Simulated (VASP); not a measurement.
# Ba2CuWO6 (I4/m) in VASP: reference runs

Aim: a first look at Ba2CuWO6 with PBE, on the cell as given and on a disturbed one.

All numbers are computed with VASP 6.6.1; they aren't measurements. Logs are shortened: lines on timing, memory, paths and dates and some standing lists are left out, and cuts for length are marked.

## (1) Starting point

The structure is tetragonal, space group I4/m (No. 87). Conventional cell: a = 5.564 Å, b = 5.564 Å, c = 8.636 Å, α = 90.00°, β = 90.00°, γ = 90.00°. W (site symmetry 4/m) is surrounded by 6 O at 1.90 to 1.93 Å. Ba (site symmetry -4) has 12 O at 2.79 to 3.01 Å as nearest neighbours. Cu (site symmetry 4/m) has 4 O at 2.01 Å as nearest neighbours. O (site symmetry 4) is surrounded by 1 W at 1.90 Å. Around O (site symmetry m) lie 1 W at 1.93 Å and 1 Cu at 2.01 Å.

## (2) Single point, PBE (atoms moved at random, drawn with an rms of 0.05 Å)

File INCAR:

```
SYSTEM = Ba2CuWO6
  PREC = Accurate
  ENCUT = 520
  EDIFF = 1E-7
  ISMEAR = -1
  SIGMA = 0.05
  LREAL = .FALSE.
  LASPH = .TRUE.
  NELM = 60
  ALGO = Normal
  ISIF = 2
  LWAVE = .FALSE.
  LCHARG = .FALSE.
  GGA = PE
  NBANDS = 52
```

File KPOINTS:

```
regular mesh
0
G
  7 7 7
  0 0 0
```

File POSCAR:

```
Ba2CuWO6
1.0
   -2.7821000000      2.7821000000      4.3181500000
    2.7821000000     -2.7821000000      4.3181500000
    2.7821000000      2.7821000000     -4.3181500000
W Ba Cu O
1 2 1 6
Direct
    0.4929210000      0.4951210000     -0.0030020000
    0.2552180000      0.7529020000      0.5042680000
    0.7593630000      0.2484020000      0.5068780000
    0.0036230000      0.0038150000      0.0012630000
    0.7181440000      0.7198780000     -0.0016530000
    0.2896440000      0.2821670000     -0.0007380000
    0.7241210000      0.2413690000      0.9715500000
    0.7596750000      0.7263180000      0.4810610000
    0.2716960000      0.7579330000      0.0348420000
    0.2271220000      0.2654650000      0.4999760000
```

Potentials or basis: VASP PAW PBE potentials, release 64 (W_sv, Ba_sv, Cu, O).

Run with:

```console
> cat potpaw_PBE.64/W_sv/POTCAR potpaw_PBE.64/Ba_sv/POTCAR potpaw_PBE.64/Cu/POTCAR potpaw_PBE.64/O/POTCAR > POTCAR
> mpirun -np 1 vasp_std > vasp.out
```

OUTCAR:

```text
SYSTEM = Ba2CuWO6
   PREC = Accurate
   ENCUT = 520
   EDIFF = 1E-7
   ISMEAR = -1
   LREAL = .FALSE.
   LASPH = .TRUE.
   NELM = 60
   ISIF = 2
   GGA = PE

 ion  position               nearest neighbor table
   1  0.493  0.495  0.997-   6 1.81   9 1.91   8 1.91   7 1.91   5 1.94  10 1.96   3 3.44   2 3.48
                             2 3.49   2 3.53   3 3.54   3 3.55   3 3.56   2 3.58
   2  0.255  0.753  0.504-   5 2.77   6 2.77   7 2.80   9 2.81   5 2.82   6 2.83   8 2.84  10 2.85
                            10 3.00   8 3.01   9 3.03   7 3.04   1 3.48   1 3.49   4 3.51   4 3.52
   3  0.759  0.248  0.507-  10 2.77   6 2.77   5 2.78   5 2.81   6 2.83   7 2.85   9 2.87   8 2.88
                             8 2.97   9 2.98   7 3.00  10 3.08   1 3.44   4 3.47   4 3.52   1 3.54
   4  0.004  0.004  0.001-  10 1.97   9 2.03   7 2.04   8 2.05   3 3.47   2 3.51   2 3.52   2 3.52
                             3 3.52   2 3.54   3 3.54   3 3.55
   5  0.718  0.720  0.998-   1 1.94   2 2.77   3 2.78   3 2.81   2 2.82
   6  0.290  0.282  0.999-   1 1.81   3 2.77   2 2.77   2 2.83   3 2.83
   7  0.724  0.241  0.972-   1 1.91   4 2.04   2 2.80   3 2.85   3 3.00   2 3.04
   8  0.760  0.726  0.481-   1 1.91   4 2.05   2 2.84   3 2.88   3 2.97   2 3.01
   9  0.272  0.758  0.035-   1 1.91   4 2.03   2 2.81   3 2.87   3 2.98   2 3.03
  10  0.227  0.265  0.500-   1 1.96   4 1.97   3 2.77   2 2.85   2 3.00   3 3.08

  LATTYP: Found a body centered tetragonal cell.
 ALAT       =     5.5642000000
 C/A-ratio  =     1.5521189030

  Lattice vectors:

 A1 = (  -2.7821000000,   2.7821000000,   4.3181500000)
 A2 = (   2.7821000000,  -2.7821000000,   4.3181500000)
 A3 = (   2.7821000000,   2.7821000000,  -4.3181500000)

Analysis of symmetry for initial positions (statically):
=====================================================================
 Subroutine PRICEL returns:
 Original cell was already a primitive cell.

 Routine SETGRP: Setting up the symmetry group for a
 body centered tetragonal supercell.

 Subroutine GETGRP returns: Found  1 space group operations
 (whereof  1 operations were pure point group operations)
 out of a pool of 16 trial point group operations.

The static configuration has the point symmetry C_1 .

Analysis of symmetry for dynamics (positions and initial velocities):
=====================================================================
 Subroutine PRICEL returns:
 Original cell was already a primitive cell.

 Routine SETGRP: Setting up the symmetry group for a
 body centered tetragonal supercell.

 Subroutine GETGRP returns: Found  1 space group operations
 (whereof  1 operations were pure point group operations)
 out of a pool of 16 trial point group operations.

The dynamic configuration has the point symmetry C_1 .

 Subroutine INISYM returns: Found  1 space group operations
 (whereof  1 operations are pure point group operations),
 and found     1 'primitive' translations

----------------------------------------------------------------------------------------

                                     Primitive cell

  volume of cell :     133.6913

  direct lattice vectors                    reciprocal lattice vectors
    -2.782100000  2.782100000  4.318150000     0.000000000  0.179720355  0.115790327
     2.782100000 -2.782100000  4.318150000     0.179720355  0.000000000  0.115790327
     2.782100000  2.782100000 -4.318150000     0.179720355  0.179720355  0.000000000

  length of vectors
     5.841795977  5.841795977  5.841795977     0.213791501  0.213791501  0.254162964

  position of ions in fractional coordinates (direct lattice)
     0.492921000  0.495121000  0.996998000
     0.255218000  0.752902000  0.504268000
     0.759363000  0.248402000  0.506878000
     0.003623000  0.003815000  0.001263000
     0.718144000  0.719878000  0.998347000
     0.289644000  0.282167000  0.999262000
     0.724121000  0.241369000  0.971550000
     0.759675000  0.726318000  0.481061000
     0.271696000  0.757933000  0.034842000
     0.227122000  0.265465000  0.499976000

  ion indices of the primitive-cell ions
   primitive index   ion index
                 1           1
                 2           2
                 3           3
                 4           4
                 5           5
                 6           6
                 7           7
                 8           8
                 9           9
                10          10

----------------------------------------------------------------------------------------

 KPOINTS: regular mesh

Automatic generation of k-mesh.
 Grid dimensions read from file:
 generate k-points for:    7    7    7

 Generating k-lattice:

  Cartesian coordinates                     Fractional coordinates (reciprocal lattice)
     0.000000000  0.025674336  0.016541475     0.142857143 -0.000000000  0.000000000
     0.025674336  0.000000000  0.016541475    -0.000000000  0.142857143  0.000000000
     0.025674336  0.025674336  0.000000000     0.000000000  0.000000000  0.142857143

  Length of vectors
     0.030541643  0.030541643  0.036308995

  Shift w.r.t. Gamma in fractional coordinates (k-lattice)
     0.000000000  0.000000000  0.000000000

 Subroutine IBZKPT returns following result:
 ===========================================

 Found    172 irreducible k-points:

 Following reciprocal coordinates:
            Coordinates               Weight
  0.000000  0.000000  0.000000      1.000000
  0.142857  0.000000  0.000000      2.000000
  0.000000  0.142857  0.000000      2.000000
  0.000000  0.142857 -0.142857      2.000000
  0.142857  0.000000 -0.142857      2.000000
  0.285714  0.000000  0.000000      2.000000
[... 16 lines left out ...]
 -0.428571  0.000000  0.142857      2.000000
 -0.285714 -0.142857  0.428571      2.000000
 [... further k-points ...]
   k-points           NKPTS =    172   k-points in BZ     NKDIM =    172   number of bands    NBANDS=     52
   number of dos      NEDOS =    301   number of ions     NIONS =     10
   total plane-waves  NPLWV = 110592
   dimension x,y,z NGX =    48 NGY =   48 NGZ =   48
   dimension x,y,z NGXF=    96 NGYF=   96 NGZF=   96
   ions per type =               1   2   1   6
   NGX,Y,Z   is equivalent  to a cutoff of  13.66, 13.66, 13.66 a.u.
   NGXF,Y,Z  is equivalent  to a cutoff of  27.32, 27.32, 27.32 a.u.
 SYSTEM =  Ba2CuWO6
   PREC   = accura    normal or accurate (medium, high low for compatibility)
   ISTART =      0    job   : 0-new  1-cont  2-samecut
   ICHARG =      2    charge: 1-file 2-atom 10-const
   ISPIN  =      1    spin polarized calculation?
   LNONCOLLINEAR =      F non collinear calculations
   LSORBIT =      F    spin-orbit coupling
   LASPH  =      T    aspherical Exc in radial PAW
   ENCUT  =  520.0 eV  38.22 Ry    6.18 a.u.  10.86 10.86 10.86*2*pi/ulx,y,z
   NELM   =     60;   NELMIN=  2; NELMDL= -5     # of ELM steps
   EDIFF  = 0.1E-06   stopping-criterion for ELM
   LREAL  =      F    real-space projection
   EDIFFG = 0.1E-05   stopping-criterion for IOM
   NSW    =      0    number of steps for IOM
   IBRION =     -1    ionic relax: 0-MD 1-quasi-New 2-CG
   NFREE  =      0    steps in history (QN), initial steepest desc. (CG)
   ISIF   =      2    stress and relaxation
   ISYM   =      2    0-nonsym 1-usesym 2-fastsym
   POTIM  = 0.5000    time-step for ionic-motion
   TEBEG  =    0.0;   TEEND  =   0.0 temperature during run
   PSTRESS=    0.0 pullay stress
   NELECT =      81.0000    total number of electrons
   NUPDOWN=      -1.0000    fix difference up-down
   EMIN   =  10.00;   EMAX   =-10.00  energy-range for DOS
   EFERMI =   0.00;   METHOD = LEGACY
   ISMEAR =    -1;   SIGMA  =   0.05  broadening in eV -4-tet -1-fermi 0-gaus
   EFERMI_NEDOS =   21; number of points for ismear=-14 and -15
   IALGO  =     38    algorithm
   IMIX   =      4    mixing-type and parameters
     AMIX     =   0.40;   BMIX     =  1.00
     AMIX_MAG =   1.60;   BMIX_MAG =  1.00
  volume/ion in A,a.u.               =      13.37        90.22
  Fermi-wavevector in a.u.,A,eV,Ry     =   1.385273  2.617787 26.109334  1.918982
  Thomas-Fermi vector in A             =   2.509699
   LORBIT       =      0    0 simple, 1 ext, 2 COOP (PROOUT), +10 PAW based schemes
   GGA     = PE    functional components
   LHFCALC =     F    Hartree Fock is set to
   AEXX    =    0.0000 exact exchange contribution
   IVDW    =     0    specifies the selected vdW correction
   LEPSILON=     F    determine dielectric tensor
   LRPA    =     F    only Hartree local field effects (RPA)
 non-spin polarized calculation
  energy-cutoff  :      520.00
  volume of cell :      133.69
 maximum number of plane-waves:      3632
 NGX is ok and might be reduce to    48
   NGX = 21   NGY = 21   NGZ = 21

 number of electron      80.9999995 magnetization

 Free energy of the ion-electron system (eV)
  ---------------------------------------------------
  ext. energy  EPLUGINS =         0.00000000
  ---------------------------------------------------
  free energy    TOTEN  =       -71.92967045 eV

  energy without entropy =      -71.90217266  energy(sigma->0) =      -71.91592155

 E-fermi :   4.1687     XC(G=0): -11.1056

 val. band max:        4.1682465245   @ k =  -0.4286   0.4286  -0.2857
 cond. band min:       4.1718839694   @ k =   0.4286  -0.1429  -0.1429
 fundamental gap:      0.0036374449
 Fermi energy:         4.1686504006

 k-point     1 :       0.0000    0.0000    0.0000
  band No.  band energies     occupation
      1     -70.9047      2.00000
      2     -35.2300      2.00000
      3     -35.2083      2.00000
      4     -35.1811      2.00000
      5     -21.7658      2.00000
      6     -21.5323      2.00000
[... 44 lines left out ...]
     51      11.6415      0.00000
     52      11.6767      0.00000
[... 1263 lines left out ...]
     51      11.6530      0.00000
     52      11.8483      0.00000

 [... further k-points ...]

------------------------ aborting loop because EDIFF is reached ----------------------------------------

  FORCE on cell =-STRESS in cart. coord.  units (eV):
  Direction    XX          YY          ZZ          XY          YZ          ZX
  --------------------------------------------------------------------------------------
  -------------------------------------------------------------------------------------
  Total        6.8683935      6.3985826     11.1279766     -0.6778212      0.1607211     -0.3351025
  in kB       82.3118878     76.6816017    133.3593887     -8.1231137      1.9261068     -4.0159195
  external PRESSURE =      97.4509594 kB  Pullay stress =       0.0000000 kB

 VOLUME and BASIS-vectors are now :
 -----------------------------------------------------------------------------
  energy-cutoff  :      520.00
  volume of cell :      133.69
      direct lattice vectors                 reciprocal lattice vectors
    -2.782100000  2.782100000  4.318150000     0.000000000  0.179720355  0.115790327
     2.782100000 -2.782100000  4.318150000     0.179720355  0.000000000  0.115790327
     2.782100000  2.782100000 -4.318150000     0.179720355  0.179720355  0.000000000

 POSITION                                       TOTAL-FORCE (eV/Angst)
 -----------------------------------------------------------------------------------
      2.77987      2.76763     -0.03867        -0.191528      0.042541      3.024909
      2.78753      0.01832      2.17571        -0.092330     -0.087127     -0.183860
     -0.01136      2.83173      2.16291         0.068650     -0.353023     -0.117428
      0.00405      0.00298      0.02666        -0.138433     -0.185704     -0.377917
      2.78233      2.77268      1.89858        -0.207164     -0.124494      0.531458
      2.75925      2.80085     -1.84580         0.097938     -0.067636     -3.340636
      1.35988      4.04601     -0.02617        -1.069877      0.686158      0.252660
      1.24556      1.43116      4.33945         1.008858      0.865074     -0.033295
      1.44969     -1.25583      4.29564         0.633879     -0.874631      0.060399
      1.49766      1.28431     -0.03191        -0.109992      0.098841      0.183710
 -----------------------------------------------------------------------------------
    total drift:                                0.000217     -0.000235     -0.000561

  FREE ENERGIE OF THE ION-ELECTRON SYSTEM (eV)
  ---------------------------------------------------
  free  energy   TOTEN  =       -71.9296704465 eV

  energy  without entropy=      -71.9021726635  energy(sigma->0) =      -71.91592155
```

It took 18 min on 1 thread of Intel Xeon 6975P-C (Granite Rapids), shared host; peak memory 1.1 GiB.

What came out:

* Free energy: -71.9297 eV
* Pressure: 9.7 GPa
* Largest force: 3.343 eV/Å
* Band gap on the k mesh: none (metal or under the smearing width)

Forces in eV/Å, atoms in the order of the input:
```
W   -0.192  0.043  3.025
Ba  -0.092 -0.087 -0.184
Ba   0.069 -0.353 -0.117
Cu  -0.138 -0.186 -0.378
O   -0.207 -0.124  0.531
O    0.098 -0.068 -3.341
O   -1.070  0.686  0.253
O    1.009  0.865 -0.033
O    0.634 -0.875  0.060
O   -0.110  0.099  0.184
```

Caveat: an odd number of electrons without spin polarisation forces a metal; a magnetic or distorted state may lie lower; the run has no spin polarisation; semilocal functionals often make such compounds metallic where correlation or magnetic order opens a gap, which also shifts bond lengths.

(Continued in part 2 of 2.)
